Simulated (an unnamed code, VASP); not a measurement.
# Cross-check of MgTe between VASP and the unnamed code, part 2 of 2

One calculation is typed for both programs; each brings its own data sets and cutoff. How far apart do they land? The cell is taken from a series of VASP runs on this material, whose earlier steps may have relaxed, scaled or displaced it; both programs get it as it stands.

VASP 6.6.1 and the unnamed code.

So far: Set-up; VASP: zone-centre phonons, LDA.

## Step 3: unnamed code: zone-centre phonons, LDA

Level of this step: the unnamed code beside VASP: Kohn-Sham DFT, plane waves, LDA (unnamed code).

The unnamed code runs on its default PAW (the set named soft_2) files.

The same cell, functional (in two slightly different forms) and mesh now go to the unnamed code, which takes its cutoff from its data sets.

Input file input.yaml:

```yaml
crystal:
  lattice:
    - [0.0, 2.972395, 2.972395]
    - [2.972395, 0.0, 2.972395]
    - [2.972395, 2.972395, 0.0]
  atoms:
    - { symbol: Mg, position: [0.0, 0.0, 0.0] }
    - { symbol: Te, position: [0.5, 0.5, 0.5] }
hamiltonian:
  xc: lda
  pseudopotentials: { kind: paw }
kpoints:
  mp_grid: { grid: [12, 12, 12] }
scf:
  occupations: { method: fixed }
phonons:
  method: dfpt
  qpoints: [[0, 0, 0]]
  dielectric: true
  rigid_motions: translations
```

Command:

```
$ dft run input.yaml --threads 4 --pin off --max-ram 9216MiB --backend cpu --events-out ev --progress --plain --runs-dir out
```

Numbers of over 12 decimals in the logs are rounded to 6 here.

The program printed:

```text
Engine: dft, aarch64-unknown-linux-gnu
Pseudopotentials: kind: paw
Pseudopotential: Mg, paw, valence charge 10, recommended cutoff 420 eV (normal), Mg.paw
Pseudopotential: Te, paw, valence charge 16, recommended cutoff 420 eV (normal), Te.paw
Functional definition: SPW92
  exchange = slater_x
  correlation = pw_c
Crystal: 2 atoms, lattice volume = 52.523 Å³
Basis set: ecut = 420 eV, 965 PW (Γ), exchange–correlation on 60×60×60 points (8 copies of the dense FFT grid, shifted against one another)
Bands: 17, of which v1, the nominal top of the filled ones, is band 13 counted from 1 (12 counted from 0)
Symmetry: 48 space group operations
k-points: 163 of 1728 (irreducible under 8 space group operations, time reversal used)
Non-local potential: Mg, projectors of the file, l = 0: 3, l = 1: 2, l = 2: 1
Non-local potential: Te, projectors of the file, l = 0: 2, l = 1: 2, l = 2: 2, l = 3: 2
PAW form: soft (Blöchl's): semilocal exchange-correlation on the pseudo side does not see the compensation charge
PAW frozen core: Mg, regenerated for the run's functional, and the local potential with it (the file was generated under x = pbe(κ = 0.804, μ = 0.219515), c = pbe(β = 0.066725))
PAW frozen core: Te, regenerated for the run's functional, and the local potential with it (the file was generated under x = pbe(κ = 0.804, μ = 0.219515), c = pbe(β = 0.066725))
PAW one-centre angular grid: Mg, 110 points (default); XC on 64 Gauss nodes
PAW one-centre angular grid: Te, 590 points (default); XC on 64 Gauss nodes
Initial density: superposition of atomic densities (neutral atoms: chi_scale 0, normalization atom), corrected by the library's trained network
Initial wavefunctions: pseudopotential atomic-orbital guess
Functional: x = slater, c = lda
SCF iter   1: F=—  HF=-8730.485332 eV  |F-HF|=—  |Δ(HF+E_count)|=         —  Δρ=5.21e-3  dr2=5.22e-3  ethr=1.77e-3  ⟨swp⟩=4.8  Hψ=12327  notcnv=0  defer=292
preconditioner: auto → none  [insulator: Δε(μ)=0.346 eV  Ē_g=9.497 eV  n_scr=14 (ndim 8)  ℏωp=14.5 eV  f_vac=0.000  ε∞_Penn≈3.3]
SCF iter   2: F=—  HF=-8730.479674 eV  |F-HF|=—  |Δ(HF+E_count)|=   5.66e-3  Δρ=2.20e-3  dr2=1.06e-3  ethr=2.01e-5  ⟨swp⟩=2.0  Hψ=6526  notcnv=0  defer=320
SCF iter   3: F=—  HF=-8730.479358 eV  |F-HF|=—  |Δ(HF+E_count)|=   3.16e-4  Δρ=3.94e-4  dr2=1.15e-4  ethr=4.08e-6  ⟨swp⟩=2.0  Hψ=5222  notcnv=0  defer=320
SCF iter   4: F=—  HF=-8730.479301 eV  |F-HF|=—  |Δ(HF+E_count)|=   5.68e-5  Δρ=1.34e-4  dr2=6.22e-6  ethr=4.42e-7  ⟨swp⟩=2.0  Hψ=4448  notcnv=0  defer=317
SCF iter   5: F=—  HF=-8730.479300 eV  |F-HF|=—  |Δ(HF+E_count)|=   7.28e-7  Δρ=4.19e-5  dr2=6.86e-7  ethr=2.39e-8  ⟨swp⟩=1.9  Hψ=4426  notcnv=0  defer=3
SCF iter   6: F=—  HF=-8730.479301 eV  |F-HF|=—  |Δ(HF+E_count)|=   5.44e-7  Δρ=6.90e-6  dr2=2.71e-8  ethr=2.64e-9  ⟨swp⟩=2.0  Hψ=4225  notcnv=0
SCF iter   7: F=—  HF=-8730.479301 eV  |F-HF|=—  |Δ(HF+E_count)|=   1.17e-8  Δρ=7.16e-7  dr2=3.10e-10  ethr=1.04e-10  ⟨swp⟩=2.0  Hψ=4238  notcnv=0
SCF iter   8: F=-8730.479301 eV  HF=-8730.479301 eV  |F-HF|=1.82e-12  |Δ(HF+E_count)|=  2.07e-10  Δρ=8.35e-8  dr2=1.74e-12  ethr=1.00e-12  ⟨swp⟩=8.6  Hψ=15966  notcnv=0
SCF 1 converged in 8 iterations: F = -8730.479301 eV  dr2 = 1.74e-12
  greatest PAW one-centre occupation: 1.000 electrons in one spin orbital (limit 2), on the Mg atom at site 0 (counted from 0), in its partial waves of l = 0
NSCF: frozen V_eff on 96 k-points
DFPT response loops at Γ: preconditioner auto → none (the input reference at scf.mixing.eps_inf says where Resta's filter doesn't serve); β = 0.50; Broyden in place of MSR1
── the response to a field inside a basis, on 12×12×12 k-points: an SCF that follows is theirs, and a resumed run solves both again ──
Bands: 14, of which v1, the nominal top of the filled ones, is band 13 counted from 1 (12 counted from 0)
k-points: 182 of 1728 (irreducible under 12 space group operations)
Initial density: handed on by an earlier stage of this run
Initial wavefunctions: pseudopotential atomic-orbital guess (no wavefunctions were taken with the density)
Eigensolver: Dense (182 Hₖ)
SCF iter   1: F=—  HF=-8730.478303 eV  |F-HF|=—  |Δ(HF+E_count)|=         —  Δρ=7.66e-5  dr2=6.18e-7  ethr=1.00e-1
preconditioner: auto → none  [insulator: Δε(μ)=0.469 eV  Ē_g=7.090 eV  n_scr=14 (ndim 8)  ℏωp=14.5 eV  f_vac=0.000  ε∞_Penn≈5.2]
SCF iter   2: F=—  HF=-8730.478303 eV  |F-HF|=—  |Δ(HF+E_count)|=   3.16e-7  Δρ=3.63e-5  dr2=1.78e-7  ethr=2.38e-9
SCF iter   3: F=-8730.478303 eV  HF=-8730.478303 eV  |F-HF|=1.58e-8  |Δ(HF+E_count)|=   2.95e-8  Δρ=6.59e-6  dr2=2.13e-8  ethr=6.86e-10
SCF 1 converged in 3 iterations: F = -8730.478303 eV  dr2 = 2.13e-8
DFPT response loops at Γ: mixed as the last ones told, above
SCF converged after 8 iterations
Free energy (F): -8730.479301 eV
Harris-Foulkes:  -8730.479301 eV  (|F-HF|=1.82e-12)
Internal energy: -8730.479301 eV  (E = F + TS)
E sigma→0 (E₀):  -8730.479301 eV
Fermi energy:    7.428423 eV
--- Per-component energies (eV) ---
  E_band       = -604.887206
  E_kinetic    = 258.707610
  E_local      = -2795.358759  (includes V_loc(G=0)·N_el)
  E_nonlocal   = -208.041793
  E_hartree    = 1348.205146
  E_xc         = -153.146068
  E_vxc        = -142.983230  (∫ρ·V_xc dr)
  E_paw        = -4782.546374  (= ΣΔE_a)
  E_vpaw       = -413.621034  (= ΣTr[D̂ρ^β])
  E_aug_tail   = -0.000245  (compensation charges beyond the density's cutoff)
  E_ewald      = -2399.127958
  E_core_change = 0.829141  (= ΣΔE_core)
  E_smearing   = -0.000000  (= −TS)
  E_closure    = 0.000000  (closes the sum)
  Σ components = -8730.479301   (vs F -8730.479301, Δ=0.00e0)
--- Band table (eV; the first three rows and the last of 163) ---
  k-point 0: bands = [... 9 lower, -4.0646, 7.4229, 7.4229, 7.4229, 9.4296, 13.4762, 13.4762, 13.4762]
  k-point 1: bands = [... 9 lower, -4.0071, 6.7511, 7.3813, 7.3813, 9.9761, 13.3174, 13.5903, 13.5903]
  k-point 2: bands = [... 9 lower, -3.8413, 5.5903, 7.2747, 7.2747, 10.6236, 13.3591, 13.4224, 13.4224]
  k-point 162: bands = [... 9 lower, -2.5791, 4.2078, 4.2078, 4.6716, 10.6177, 12.6532, 13.8448, 13.8448]
--- Phonons (Γ-DFPT): 2 representative perturbations + reference, on 163 of 1728 k-points (Σ response iterations 6) ---
  k mesh reduced under 8 symmetry operations, with k and −k counted as one. Each operation leaves every solved perturbation unchanged. A smaller set is not considered because the run solves the response to a homogeneous field
  ASR residual: 1.396e-4 → 0.000e0 eV/Å²; symmetrization residual: 5.342e-6 eV/Å²
  ASR residual per site (eV/Å²): 8.65e-5 1.40e-4
  Γ frequencies (cm⁻¹): 0.00 0.00 0.00 133.13 133.13 133.13
  ε∞ (high-frequency dielectric tensor):
        9.023586     0.000000    -0.000000
        0.000000     9.023586    -0.000000
       -0.000000    -0.000000     9.023586
  ε⁰ (static dielectric tensor: ions relaxed, cell fixed):
       28.607898     0.000000    -0.000000
        0.000000    28.607898    -0.000000
       -0.000000    -0.000000    28.607898
  ε⁰ − ε∞ (ionic part):
       19.584312    -0.000000    -0.000000
       -0.000000    19.584312    -0.000000
       -0.000000    -0.000000    19.584312
  softest optical mode at Γ: 133.13 cm⁻¹; the repairs (sum rule, projections) moved no ω² at Γ by more than (1.15 cm⁻¹)²
  Born effective charges Z* (e; rows j = field, columns β = displacement):
    site 0:
         2.75033   -0.00000   -0.00000
         0.00000    2.75033   -0.00000
        -0.00000   -0.00000    2.75033
    site 1:
        -2.75033    0.00000    0.00000
        -0.00000   -2.75033    0.00000
         0.00000    0.00000   -2.75033
  Z* charge neutrality: 7.279e-5 e pre-enforcement
  solved inside a basis spanned on kpoints, on 12×12×12 k-points, its susceptibility summed on 16×16×16: ε∞ is read to err by 2.5e-2, Z* by 1.6e-2 e (field_mesh: kpoints solves on kpoints); Z* is corrected for what the basis lacks
  optical modes at Γ without the LO–TO term, one row a degenerate level:
      ω (cm⁻¹)  modes    IR ((D/Å)²/amu)
        133.13      3            25.6436
  optical modes at Γ + LO–TO along q̂ = [1.0000, 0.0000, 0.0000]:
      ω (cm⁻¹)  modes    IR ((D/Å)²/amu)
        133.13      2            17.0957
        237.05      1             8.5479
  optical modes at Γ + LO–TO along q̂ = [0.0000, 1.0000, 0.0000]:
      ω (cm⁻¹)  modes    IR ((D/Å)²/amu)
        133.13      2            17.0957
        237.05      1             8.5479
  optical modes at Γ + LO–TO along q̂ = [0.0000, 0.0000, 1.0000]:
      ω (cm⁻¹)  modes    IR ((D/Å)²/amu)
        133.13      2            17.0957
        237.05      1             8.5479
--- Phonons (arbitrary-q DFPT): 1 explicit q-point ---
  q = [0, 0, 0] (of the zone-centre solve; hermiticity 8.03e-6, symmetrization 2.29e-12): -0.00 -0.00 0.00 133.13 133.13 133.13
  sum rule: each row above includes the acoustic sum rule's correction from the zone centre's row sums; it moved no ω² by more than (0.98 cm⁻¹)²
```

The job ended after 35 s (4 threads of Arm Neoverse V1, shared host; peak memory 0.87 GiB).

## Step 4: Comparison

Known differences besides the potentials themselves: the two LDA forms differ slightly; the data sets hold 26 valence electrons in the unnamed code (default PAW (the set named soft_2) files) and 8 in VASP; the cutoff is 420 eV in the unnamed code and 400 eV in VASP; VASP's log shows a relativistic correction to its local exchange, the unnamed code's none. Total energies have different zeros and are not compared.

The two programs side by side:

```
                                     quantity  unnamed  VASP  difference
                                        ε∞ xx    9.02   9.03     -0.04 %
                                        ε∞ yy    9.02   9.03     -0.04 %
                                        ε∞ zz    9.02   9.03     -0.04 %
Born charge of Mg1 (mean of the diagonal) (e)    2.75   2.74       +0.01
Born charge of Te2 (mean of the diagonal) (e)   -2.75  -2.74       -0.01
                   optical mode 1 to 3 (cm⁻¹)   133.1  134.8     -1.21 %
```

Modes are paired by rising frequency and degeneracy, not by their patterns, so a pair may still set unlike modes beside each other.

## Step 5: Further runs

Further runs change the set-up of one program: the unnamed code's method, potentials or start, or VASP's data sets, cutoff or form of LDA. The table gives the unnamed code less VASP for each quantity, since a change that brings one quantity closer may part another.

```
                              run  optical mode 1 to 3 (%)
                         as above                     -1.2
The unnamed code's all-electron LAPW method                     -1.1
```

The further unnamed-code run took 26 s on 4 threads of Arm Neoverse V1, shared host.

## Step 6: Results

| Property | Result |
| --- | --- |
| r.m.s. difference of the optical zone-centre modes, each program's sorted by frequency (zone-centre phonons, LDA) | 1.6 cm⁻¹ |
| difference in optical mode 1 to 3 (zone-centre phonons, LDA) | -1.2 % |

In words: The r.m.s. difference of the optical zone-centre modes, each program's sorted by frequency is 1.6 cm⁻¹ (zone-centre phonons, LDA). Among the rows given in per cent, the largest difference of the zone-centre phonons, LDA pair is in optical mode 1 to 3, -1.2 %. For zone-centre phonons, LDA, no further run moves any of the tabulated differences by more than a quarter of its size. Such differences can come from data sets, numerical settings and the points named under the comparisons, not from the functional's error against experiment.

[Lines on the potential files, build, host, timing and source positions are cut from VASP's logs without a mark.]

[Logs are printed without paths, hosts, clocks, repeated set-up lines and the standing remarks that a program may print on its own settings, such as how far it seeks lower states.]

[Hosts, paths, dates, database ids (printed as entryN), source tags and the programs' standing remarks are cut or masked in the printed files.]
